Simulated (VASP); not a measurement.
# ZnWO4 (P2/c) in VASP: single point with PBEsol+D3(BJ)

Aim: the single point of ZnWO4 with PBEsol+D3(BJ).

Everything below comes from runs of VASP 6.6.1. Logs are shortened: lines on timing, memory, paths and dates and some standing lists are left out, and cuts for length are marked.

### 1 The cell of the first run

The structure is monoclinic, space group P2/c (No. 13). The conventional cell has a = 4.699 Å, b = 5.729 Å, c = 4.937 Å, α = 90.00°, β = 90.61°, γ = 90.00°. Zn (site symmetry 2) has 6 O at 2.03 to 2.23 Å within 2.7 Å. W (site symmetry 2) has 6 O at 1.80 to 2.14 Å within 2.4 Å. O (site symmetry 1) has 2 W at 1.92 to 2.14 Å and 1 Zn at 2.03 Å and 1 O at 2.46 Å within 2.5 Å. Within 2.4 Å of O (site symmetry 1) lie 1 W at 1.80 Å and 2 Zn at 2.09 to 2.23 Å.

### 2 Single point, PBEsol+D3(BJ)

The input, INCAR:

```
SYSTEM = ZnWO4
PREC = Accurate
ENCUT = 520
EDIFF = 1E-7
ISMEAR = 0
SIGMA = 0.01
LREAL = .False.
LASPH = .True.
NELM = 100
ALGO = Normal
ISIF = 2
LWAVE = .False.
LCHARG = .False.
GGA = PS
IVDW = 12
NBANDS = 62
```

The input, KPOINTS:

```
Automatic mesh
0
Gamma
  6 4 6
  0 0 0
```

The input, POSCAR:

```
ZnWO4
1.0
    4.6986000000      0.0000000000      0.0000000000
    0.0000000000      5.7293000000      0.0000000000
   -0.0529880000      0.0000000000      4.9364160000
Zn W O
2 2 8
Direct
    0.5000000000      0.6840000000      0.2500000000
    0.5000000000      0.3160000000      0.7500000000
    0.0000000000      0.1825800000      0.2500000000
    0.0000000000      0.8174200000      0.7500000000
    0.2169000000      0.1051000000      0.9363000000
    0.7831000000      0.1051000000      0.5637000000
    0.7831000000      0.8949000000      0.0637000000
    0.2169000000      0.8949000000      0.4363000000
    0.2565000000      0.3777000000      0.3996000000
    0.7435000000      0.3777000000      0.1004000000
    0.7435000000      0.6223000000      0.6004000000
    0.2565000000      0.6223000000      0.8996000000
```

Potentials or basis: VASP PAW PBE potentials, release 64 (Zn, W_sv, O).

Started as:

```console
> cat potpaw_PBE.64/Zn/POTCAR potpaw_PBE.64/W_sv/POTCAR potpaw_PBE.64/O/POTCAR > POTCAR
> mpirun -np 1 vasp_std > vasp.out
```

OUTCAR:

```text
SYSTEM = ZnWO4
   PREC = Accurate
   ENCUT = 520
   EDIFF = 1E-7
   ISMEAR = 0
   LREAL = .False.
   LASPH = .True.
   NELM = 100
   ISIF = 2
   GGA = PS
   IVDW = 12
 IVDW          = 12

 ion  position               nearest neighbor table
   1  0.500  0.684  0.250-   7 2.03   8 2.03  11 2.09  12 2.09   9 2.23  10 2.23
   2  0.500  0.316  0.750-   5 2.03   6 2.03   9 2.09  10 2.09  11 2.23  12 2.23
   3  0.000  0.183  0.250-   9 1.80  10 1.80   5 1.92   6 1.92   7 2.14   8 2.14   4 3.24   4 3.24

   4  0.000  0.817  0.750-  11 1.80  12 1.80   7 1.92   8 1.92   5 2.14   6 2.14   3 3.24   3 3.24

   5  0.217  0.105  0.936-   3 1.92   2 2.03   4 2.14
   6  0.783  0.105  0.564-   3 1.92   2 2.03   4 2.14
   7  0.783  0.895  0.064-   4 1.92   1 2.03   3 2.14
   8  0.217  0.895  0.436-   4 1.92   1 2.03   3 2.14
   9  0.257  0.378  0.400-   3 1.80   2 2.09   1 2.23
  10  0.743  0.378  0.100-   3 1.80   2 2.09   1 2.23
  11  0.743  0.622  0.600-   4 1.80   1 2.09   2 2.23
  12  0.257  0.622  0.900-   4 1.80   1 2.09   2 2.23

  LATTYP: Found a simple monoclinic cell.
 ALAT       =     4.6986000000
 B/A-ratio  =     1.2193632146
 C/A-ratio  =     1.0506747502
 COS(beta)  =    -0.0107334851

  Lattice vectors:

 A1 = (   4.6986000000,   0.0000000000,   0.0000000000)
 A2 = (   0.0000000000,   5.7293000000,   0.0000000000)
 A3 = (  -0.0529880000,   0.0000000000,   4.9364160000)

Analysis of symmetry for initial positions (statically):
=====================================================================
 Subroutine PRICEL returns:
 Original cell was already a primitive cell.

 Routine SETGRP: Setting up the symmetry group for a
 simple monoclinic supercell.

 Subroutine GETGRP returns: Found  4 space group operations
 (whereof  2 operations were pure point group operations)
 out of a pool of  4 trial point group operations.

The static configuration has the point symmetry S_2 .
 The point group associated with its full space group is C_2h.

Analysis of symmetry for dynamics (positions and initial velocities):
=====================================================================
 Subroutine PRICEL returns:
 Original cell was already a primitive cell.

 Routine SETGRP: Setting up the symmetry group for a
 simple monoclinic supercell.

 Subroutine GETGRP returns: Found  4 space group operations
 (whereof  2 operations were pure point group operations)
 out of a pool of  4 trial point group operations.

The dynamic configuration has the point symmetry S_2 .
 The point group associated with its full space group is C_2h.

 Subroutine INISYM returns: Found  4 space group operations
 (whereof  2 operations are pure point group operations),
 and found     1 'primitive' translations

----------------------------------------------------------------------------------------

                                     Primitive cell

  volume of cell :     132.8868

  direct lattice vectors                    reciprocal lattice vectors
     4.698600000  0.000000000  0.000000000     0.212829353  0.000000000  0.002284532
     0.000000000  5.729300000  0.000000000     0.000000000  0.174541392  0.000000000
    -0.052988000  0.000000000  4.936416000     0.000000000  0.000000000  0.202576120

  length of vectors
     4.698600000  5.729300000  4.936700381     0.212841614  0.174541392  0.202576120

  position of ions in fractional coordinates (direct lattice)
     0.500000000  0.684000000  0.250000000
     0.500000000  0.316000000  0.750000000
     0.000000000  0.182580000  0.250000000
     0.000000000  0.817420000  0.750000000
     0.216900000  0.105100000  0.936300000
     0.783100000  0.105100000  0.563700000
     0.783100000  0.894900000  0.063700000
     0.216900000  0.894900000  0.436300000
     0.256500000  0.377700000  0.399600000
     0.743500000  0.377700000  0.100400000
     0.743500000  0.622300000  0.600400000
     0.256500000  0.622300000  0.899600000

  ion indices of the primitive-cell ions
   primitive index   ion index
                 1           1
                 2           2
                 3           3
                 4           4
                 5           5
                 6           6
                 7           7
                 8           8
                 9           9
                10          10
                11          11
                12          12

----------------------------------------------------------------------------------------

 KPOINTS: Automatic mesh

Automatic generation of k-mesh.
 Grid dimensions read from file:
 generate k-points for:    6    4    6

 Generating k-lattice:

  Cartesian coordinates                     Fractional coordinates (reciprocal lattice)
     0.035471559  0.000000000  0.000380755     0.166666667  0.000000000  0.000000000
     0.000000000  0.043635348  0.000000000     0.000000000  0.250000000  0.000000000
     0.000000000  0.000000000  0.033762687     0.000000000  0.000000000  0.166666667

  Length of vectors
     0.035473602  0.043635348  0.033762687

  Shift w.r.t. Gamma in fractional coordinates (k-lattice)
     0.000000000  0.000000000  0.000000000

 Subroutine IBZKPT returns following result:
 ===========================================

 Found     60 irreducible k-points:

 Following reciprocal coordinates:
            Coordinates               Weight
  0.000000  0.000000  0.000000      1.000000
  0.166667  0.000000  0.000000      2.000000
  0.333333  0.000000 -0.000000      2.000000
  0.500000  0.000000  0.000000      1.000000
  0.000000  0.250000  0.000000      2.000000
  0.166667  0.250000  0.000000      4.000000
[... 16 lines left out ...]
 -0.333333  0.250000  0.166667      4.000000
 -0.166667  0.250000  0.166667      4.000000
 [... further k-points ...]
   k-points           NKPTS =     60   k-points in BZ     NKDIM =     60   number of bands    NBANDS=     62
   number of dos      NEDOS =    301   number of ions     NIONS =     12
   total plane-waves  NPLWV =  69120
   dimension x,y,z NGX =    36 NGY =   48 NGZ =   40
   dimension x,y,z NGXF=    72 NGYF=   96 NGZF=   80
   ions per type =               2   2   8
   NGX,Y,Z   is equivalent  to a cutoff of  12.74, 13.93, 13.47 a.u.
   NGXF,Y,Z  is equivalent  to a cutoff of  25.48, 27.86, 26.94 a.u.
 SYSTEM =  ZnWO4
   PREC   = accura    normal or accurate (medium, high low for compatibility)
   ISTART =      0    job   : 0-new  1-cont  2-samecut
   ICHARG =      2    charge: 1-file 2-atom 10-const
   ISPIN  =      1    spin polarized calculation?
   LNONCOLLINEAR =      F non collinear calculations
   LSORBIT =      F    spin-orbit coupling
   LASPH  =      T    aspherical Exc in radial PAW
   ENCUT  =  520.0 eV  38.22 Ry    6.18 a.u.   8.74 10.65  9.18*2*pi/ulx,y,z
   NELM   =    100;   NELMIN=  2; NELMDL= -5     # of ELM steps
   EDIFF  = 0.1E-06   stopping-criterion for ELM
   LREAL  =      F    real-space projection
   EDIFFG = 0.1E-05   stopping-criterion for IOM
   NSW    =      0    number of steps for IOM
   IBRION =     -1    ionic relax: 0-MD 1-quasi-New 2-CG
   NFREE  =      0    steps in history (QN), initial steepest desc. (CG)
   ISIF   =      2    stress and relaxation
   ISYM   =      2    0-nonsym 1-usesym 2-fastsym
   POTIM  = 0.5000    time-step for ionic-motion
   TEBEG  =    0.0;   TEEND  =   0.0 temperature during run
   PSTRESS=    0.0 pullay stress
   NELECT =     100.0000    total number of electrons
   NUPDOWN=      -1.0000    fix difference up-down
   EMIN   =  10.00;   EMAX   =-10.00  energy-range for DOS
   EFERMI =   0.00;   METHOD = LEGACY
   ISMEAR =     0;   SIGMA  =   0.01  broadening in eV -4-tet -1-fermi 0-gaus
   EFERMI_NEDOS =   21; number of points for ismear=-14 and -15
   IALGO  =     38    algorithm
   IMIX   =      4    mixing-type and parameters
     AMIX     =   0.40;   BMIX     =  1.00
     AMIX_MAG =   1.60;   BMIX_MAG =  1.00
  volume/ion in A,a.u.               =      11.07        74.73
  Fermi-wavevector in a.u.,A,eV,Ry     =   1.489067  2.813929 30.168477  2.217320
  Thomas-Fermi vector in A             =   2.602022
   LORBIT       =      0    0 simple, 1 ext, 2 COOP (PROOUT), +10 PAW based schemes
   GGA     = PS    functional components
   LHFCALC =     F    Hartree Fock is set to
   AEXX    =    0.0000 exact exchange contribution
   IVDW    =    12    specifies the selected vdW correction
   LEPSILON=     F    determine dielectric tensor
   LRPA    =     F    only Hartree local field effects (RPA)
 non-spin polarized calculation
 Gauss-broadening in eV      SIGMA  =   0.01
  energy-cutoff  :      520.00
  volume of cell :      132.89
 maximum number of plane-waves:      3608
   NGX = 17   NGY = 21   NGZ = 19

 number of electron     100.0000000 magnetization

 number of electron      99.9999987 magnetization

 Free energy of the ion-electron system (eV)
  ---------------------------------------------------
  ext. energy  EPLUGINS =         0.00000000
  ---------------------------------------------------
  free energy    TOTEN  =       -95.86258391 eV

  energy without entropy =      -95.86258391  energy(sigma->0) =      -95.86258391

 E-fermi :   2.7363     XC(G=0): -11.6276

 val. band max:        2.6160474594   @ k =   0.0000   0.5000   0.0000
 cond. band min:       5.4978382074   @ k =   0.0000   0.5000   0.0000
 fundamental gap:      2.8817907480
 Fermi energy:         2.7363093007

 k-point     1 :       0.0000    0.0000    0.0000
  band No.  band energies     occupation
      1     -71.5492      2.00000
      2     -71.5417      2.00000
      3     -35.9236      2.00000
      4     -35.8948      2.00000
      5     -35.8661      2.00000
      6     -35.8003      2.00000
[... 54 lines left out ...]
     61      11.0675      0.00000
     62      11.8568      0.00000

 k-point     2 :       0.1667    0.0000    0.0000
  band No.  band energies     occupation
      1     -71.5492      2.00000
      2     -71.5417      2.00000
      3     -35.9236      2.00000
      4     -35.8947      2.00000
      5     -35.8665      2.00000
      6     -35.8003      2.00000
[... 1429 lines left out ...]
      6     -35.8159      2.00000
[... 54 lines left out ...]
     61      11.3490      0.00000
     62      11.9122      0.00000

 [... further k-points ...]

------------------------ aborting loop because EDIFF is reached ----------------------------------------

 Edisp (eV)   -2.09085

 E8    (eV) :    -1.2935

  FORCE on cell =-STRESS in cart. coord.  units (eV):
  Direction    XX          YY          ZZ          XY          YZ          ZX
  --------------------------------------------------------------------------------------
  -------------------------------------------------------------------------------------
  Total      -2.70552    -2.82454    -3.02599     0.00000     0.00000     0.14620
  in kB     -32.61961   -34.05462   -36.48343     0.00000     0.00000     1.76264
  external pressure =      -34.39 kB  Pullay stress =        0.00 kB

 VOLUME and BASIS-vectors are now :
 -----------------------------------------------------------------------------
  energy-cutoff  :      520.00
  volume of cell :      132.89
      direct lattice vectors                 reciprocal lattice vectors
     4.698600000  0.000000000  0.000000000     0.212829353  0.000000000  0.002284532
     0.000000000  5.729300000  0.000000000     0.000000000  0.174541392  0.000000000
    -0.052988000  0.000000000  4.936416000     0.000000000  0.000000000  0.202576120

 POSITION                                       TOTAL-FORCE (eV/Angst)
 -----------------------------------------------------------------------------------
      2.33605      3.91884      1.23410        -0.000000     -0.165606      0.000000
      2.30956      1.81046      3.70231        -0.000000      0.165606      0.000000
     -0.01325      1.04606      1.23410        -0.000000     -0.303357      0.000000
     -0.03974      4.68324      3.70231        -0.000000      0.303357      0.000000
      0.96951      0.60215      4.62197        -0.018507     -0.023776     -0.097393
      3.64960      0.60215      2.78266         0.018507     -0.023776      0.097393
      3.67610      5.12715      0.31445         0.018507      0.023776      0.097393
      0.99601      5.12715      2.15376        -0.018507      0.023776     -0.097393
      1.18402      2.16396      1.97259         0.204639      0.111344      0.188671
      3.48809      2.16396      0.49562        -0.204639      0.111344     -0.188671
      3.46160      3.56534      2.96382        -0.204639     -0.111344     -0.188671
      1.15752      3.56534      4.44080         0.204639     -0.111344      0.188671
 -----------------------------------------------------------------------------------
    total drift:                                0.000000      0.000000      0.000000

  FREE ENERGIE OF THE ION-ELECTRON SYSTEM (eV)
  ---------------------------------------------------
  free  energy   TOTEN  =       -97.9534303450 eV

  energy  without entropy=      -97.9534303450  energy(sigma->0) =      -97.95343035
```

It took 9.1 min on 1 thread of Intel Xeon Platinum 8259CL at 2.50GHz (Skylake/Cascade Lake), shared host; peak memory 0.51 GiB.

Results:

* Free energy: -97.9534 eV
* Pressure: -3.4 GPa
* Largest force: 0.303 eV/Å
* Band gap on the k mesh: 2.88 eV
* Dispersion energy per atom: -0.174 eV

Forces on the atoms (eV/Å):
```
Zn   0.000 -0.166  0.000
Zn   0.000  0.166  0.000
W    0.000 -0.303  0.000
W    0.000  0.303  0.000
O   -0.019 -0.024 -0.097
O    0.019 -0.024  0.097
O    0.019  0.024  0.097
O   -0.019  0.024 -0.097
O    0.205  0.111  0.189
O   -0.205  0.111 -0.189
O   -0.205 -0.111 -0.189
O    0.205 -0.111  0.189
```

Caveat: the cell stands under tension; the PAW data sets were made with another functional, which shifts forces and pressure a little; spin-orbit coupling is left out, which moves the levels of the heavy elements.
